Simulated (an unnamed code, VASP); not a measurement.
# GaN in two plane-wave programs, part 2 of 2

One calculation is typed for both programs; each brings its own data sets. How far apart do they land? The cell is taken from a series of runs on this material, whose earlier steps may have relaxed, scaled, displaced or heated it; both programs get it as it stands.

VASP 6.6.1 and the unnamed code.

So far. Step 2 (unnamed code: single point, PBE, pair 1): The run ends at a pressure of 22.80 GPa. Step 5 (VASP: single point, PBE, pair 2): The run ends at a pressure of 3.52 GPa.

## (6) the unnamed code: single point, PBE, pair 2

Level of this step: the unnamed code beside VASP: Kohn-Sham DFT, plane waves, PBE (unnamed code).

The same cell, functional and mesh now go to the unnamed code, which takes its cutoff from its data sets.

The cell is taken from a series of runs on this material, whose earlier steps may have relaxed, scaled, displaced or heated it; both programs get it as it stands.

File input.yaml:

```yaml
crystal:
  lattice:
    - [0.0, 2.2591491287, 2.2591491287]
    - [2.2591491287, 0.0, 2.2591491287]
    - [2.2591491287, 2.2591491287, 0.0]
  atoms:
    - { symbol: "N", position: [0.25, 0.25, 0.25] }
    - { symbol: Ga, position: [0.0, 0.0, 0.0] }
kpoints:
  mp_grid: { grid: [16, 16, 16] }
hamiltonian:
  xc: pbe
  pseudopotentials: { kind: paw, paw: { folder: soft_1 } }
scf:
  occupations: { method: fixed }
output:
  forces: true
  stress: true
  eigenvalues: true
```

Run with:

```
> dft run input.yaml --threads 4 --pin off --max-ram 10240MiB --backend cpu --events-out ev --progress --plain --runs-dir out
```

Numbers of over 12 decimals in the logs are rounded to 6 here.

What it wrote:

```text
[...]
Crystal: 2 atoms, lattice volume = 23.060 Å³
Basis set: ecut = 420 eV, 459 PW (Γ), exchange–correlation on 48×48×48 points (8 copies of the dense FFT grid, shifted against one another)
Bands: 13, of which v1, the nominal top of the filled ones, is band 9 counted from 1 (8 counted from 0)
Symmetry: 24 space group operations
[...]
k-points: 145 of 4096 (time reversal used)
[...]
--- Band table (eV; the first three rows and the last of 145) ---
  k-point 0: bands = [... 5 lower, -3.6437, 9.5246, 9.5246, 9.5246, 11.1951, 19.7957, 19.7957, 19.7957]
  k-point 1: bands = [... 5 lower, -3.6443, 9.0003, 9.4823, 9.4823, 11.6270, 19.5761, 19.8638, 19.8638]
  k-point 2: bands = [... 5 lower, -3.6452, 7.9956, 9.3646, 9.3646, 12.3516, 19.0856, 20.0305, 20.0305]
  k-point 144: bands = [... 5 lower, -1.6735, 3.8607, 5.8678, 5.9270, 15.7306, 17.8367, 19.7345, 20.6053]
[key lines of the parts left out:]
SCF converged after 7 iterations
Free energy (F): -4167.907779 eV
Fermi energy:    9.524615 eV
P = ⅓ Tr σ = 3.6336 GPa (36.336 kbar)
```

Wall time 1.4 s (4 threads of Arm Neoverse V1, shared host); peak memory 0.34 GiB.

The run ends at a pressure of 3.63 GPa.

## (7) Side by side

Both answers:

| quantity | unnamed code | VASP | difference |
| --- | --- | --- | --- |
| pressure (GPa) | 3.63 | 3.52 | +0.12 |
| gap on the k mesh (eV) | 1.671 | 1.676 | -0.005 |

A gap on the mesh is an upper bound, since the band edges may lie between its points.

## (8) the unnamed code: single point, PBE, pair 3

With cell and atoms fixed, the geometry can't cause a difference; cores, projectors, grids and the points listed under the comparison can. The cell compared in this pair holds 22.59 Å³, against 23.06 Å³ for the pair before.

The cell is taken from a series of runs on this material, whose earlier steps may have relaxed, scaled, displaced or heated it; both programs get it as it stands.

input.yaml, the sections that differ from step 6:

```yaml
crystal:
  lattice:
    - [0.0, 2.2436750189, 2.2436750189]
    - [2.2436750189, 0.0, 2.2436750189]
    - [2.2436750189, 2.2436750189, 0.0]
  atoms:
    - { symbol: "N", position: [0.25, 0.25, 0.25] }
    - { symbol: Ga, position: [0.0, 0.0, 0.0] }
# kpoints, hamiltonian, scf, output: as in step 6
```

What it wrote:

```text
[...]
Crystal: 2 atoms, lattice volume = 22.590 Å³
Basis set: ecut = 420 eV, 459 PW (Γ), exchange–correlation on 48×48×48 points (8 copies of the dense FFT grid, shifted against one another)
Bands: 13, of which v1, the nominal top of the filled ones, is band 9 counted from 1 (8 counted from 0)
Symmetry: 24 space group operations
[...]
k-points: 145 of 4096 (time reversal used)
[...]
--- Band table (eV; the first three rows and the last of 145) ---
  k-point 0: bands = [... 5 lower, -3.3284, 9.8385, 9.8385, 9.8385, 11.6411, 20.2400, 20.2400, 20.2400]
  k-point 1: bands = [... 5 lower, -3.3290, 9.3235, 9.7951, 9.7951, 12.0605, 20.0202, 20.3099, 20.3099]
  k-point 2: bands = [... 5 lower, -3.3301, 8.3133, 9.6742, 9.6742, 12.7820, 19.5281, 20.4805, 20.4805]
  k-point 144: bands = [... 5 lower, -1.3416, 4.0969, 6.0912, 6.1390, 16.0856, 18.3591, 20.2104, 21.0055]
[key lines of the parts left out:]
SCF converged after 7 iterations
Free energy (F): -4167.891303 eV
Fermi energy:    9.838483 eV
P = ⅓ Tr σ = 7.6750 GPa (76.750 kbar)
```

Run time: 1.4 s. Hardware: 4 threads of Arm Neoverse V1, shared host; peak memory 0.34 GiB.

The run ends at a pressure of 7.68 GPa.

## (9) VASP: single point, PBE, pair 3

The same cell, functional and mesh now go to VASP, with its own data sets.

File INCAR:

```
SYSTEM = GaN
PREC = Accurate
ENCUT = 600
EDIFF = 1E-06
NELM = 120
ISMEAR = 0
SIGMA = 0.01
LREAL = .FALSE.
ALGO = Normal
GGA = PE
NBANDS = 15
LORBIT = 11
LWAVE = .FALSE.
LCHARG = .FALSE.
ISIF = 2
LASPH = .TRUE.
GGA_COMPAT = .FALSE.
EFERMI = MIDGAP
```

File POSCAR:

```
GaN
1.0
    0.0000000000      2.2436750189      2.2436750189
    2.2436750189      0.0000000000      2.2436750189
    2.2436750189      2.2436750189      0.0000000000
N Ga
1 1
Direct
    0.2500000000      0.2500000000      0.2500000000
    0.0000000000      0.0000000000      0.0000000000
```

File KPOINTS:

```
Automatic mesh
0
Gamma
16 16 16
0 0 0
```

The projector-augmented-wave data sets are N and Ga_d (PBE family, release 64).

Run with:

```
> mpirun -np 1 vasp_std
```

What it wrote:

```text
[... set-up lines as in an earlier step ...]
 entering main loop
       N       E                     dE             d eps       ncg     rms          rms(c)
DAV:   1     0.887178075289E+02    0.88718E+02   -0.10266E+04  4885   0.235E+03
DAV:   2    -0.752463981087E+01   -0.96242E+02   -0.89670E+02  5015   0.359E+02
DAV:   3    -0.140706682865E+02   -0.65460E+01   -0.65158E+01  4924   0.812E+01
DAV:   4    -0.141538644600E+02   -0.83196E-01   -0.83178E-01  5530   0.990E+00
[...]
DAV:  11    -0.121327435401E+02    0.65897E-04   -0.26722E-04  6616   0.262E-01    0.142E-02
DAV:  12    -0.121327495490E+02   -0.60089E-05   -0.26694E-05  5005   0.682E-02    0.987E-03
DAV:  13    -0.121327493977E+02    0.15131E-06   -0.15251E-06  5255   0.141E-02
   1 F= -.12132749E+02 E0= -.12132749E+02  d E =0.000000E+00
```

From OUTCAR (step 9):

```text
  Total        1.0624332      1.0624332      1.0624332      0.0000000      0.0000000     -0.0000000
  in kB       75.3533121     75.3533121     75.3533121      0.0000000      0.0000000     -0.0000000
  external PRESSURE =      75.3533121 kB  Pullay stress =       0.0000000 kB

 POSITION                                       TOTAL-FORCE (eV/Angst)
 -----------------------------------------------------------------------------------
      1.12184      1.12184      1.12184         0.000000      0.000000      0.000000
      0.00000      0.00000      0.00000        -0.000000     -0.000000     -0.000000
 -----------------------------------------------------------------------------------
    total drift:                                0.000000      0.000000      0.000000

  FREE ENERGIE OF THE ION-ELECTRON SYSTEM (eV)
  ---------------------------------------------------
  free  energy   TOTEN  =       -12.1327493977 eV

  energy  without entropy=      -12.1327493977  energy(sigma->0) =      -12.13274940

[... 1 part as in an earlier step ...]

[... 2 further parts left out ...]
[key lines of the parts left out:]
E-fermi :   6.3292
```

The run ends at a pressure of 7.54 GPa.

## (10) Side by side

Compared:

| quantity | unnamed code | VASP | difference |
| --- | --- | --- | --- |
| pressure (GPa) | 7.68 | 7.54 | +0.14 |
| gap on the k mesh (eV) | 1.803 | 1.809 | -0.007 |

A gap on the mesh is an upper bound, since the band edges may lie between its points.

## (11) Results

```yaml
difference_in_gap_on_the_k_mesh_single_point_pbe_pair_1: -0.011 eV
difference_in_gap_on_the_k_mesh_single_point_pbe_pair_2: -0.0055 eV
difference_in_gap_on_the_k_mesh_single_point_pbe_pair_3: -0.0066 eV
```

What this shows: The difference in gap on the k mesh is -0.011 eV (single point, PBE, pair 1), within the 0.08 eV picked in this series as the mark of a large difference. 5 further pairs of this series are not shown here. Such differences can come from data sets, numerical settings and the points named under the comparisons, not from the functional's error against experiment.

[Lines on the potential files, build, host, timing and source positions are cut from VASP's logs without a mark.]

[Logs are printed without paths, hosts, clocks, repeated set-up lines and the standing remarks that a program may print on its own settings, such as how far it seeks lower states.]

[Hosts, paths, dates, database ids (printed as entryN), source tags and the programs' standing remarks are cut or masked in the printed files.]

[VASP runs that did not converge can be left out without a line of their own.]
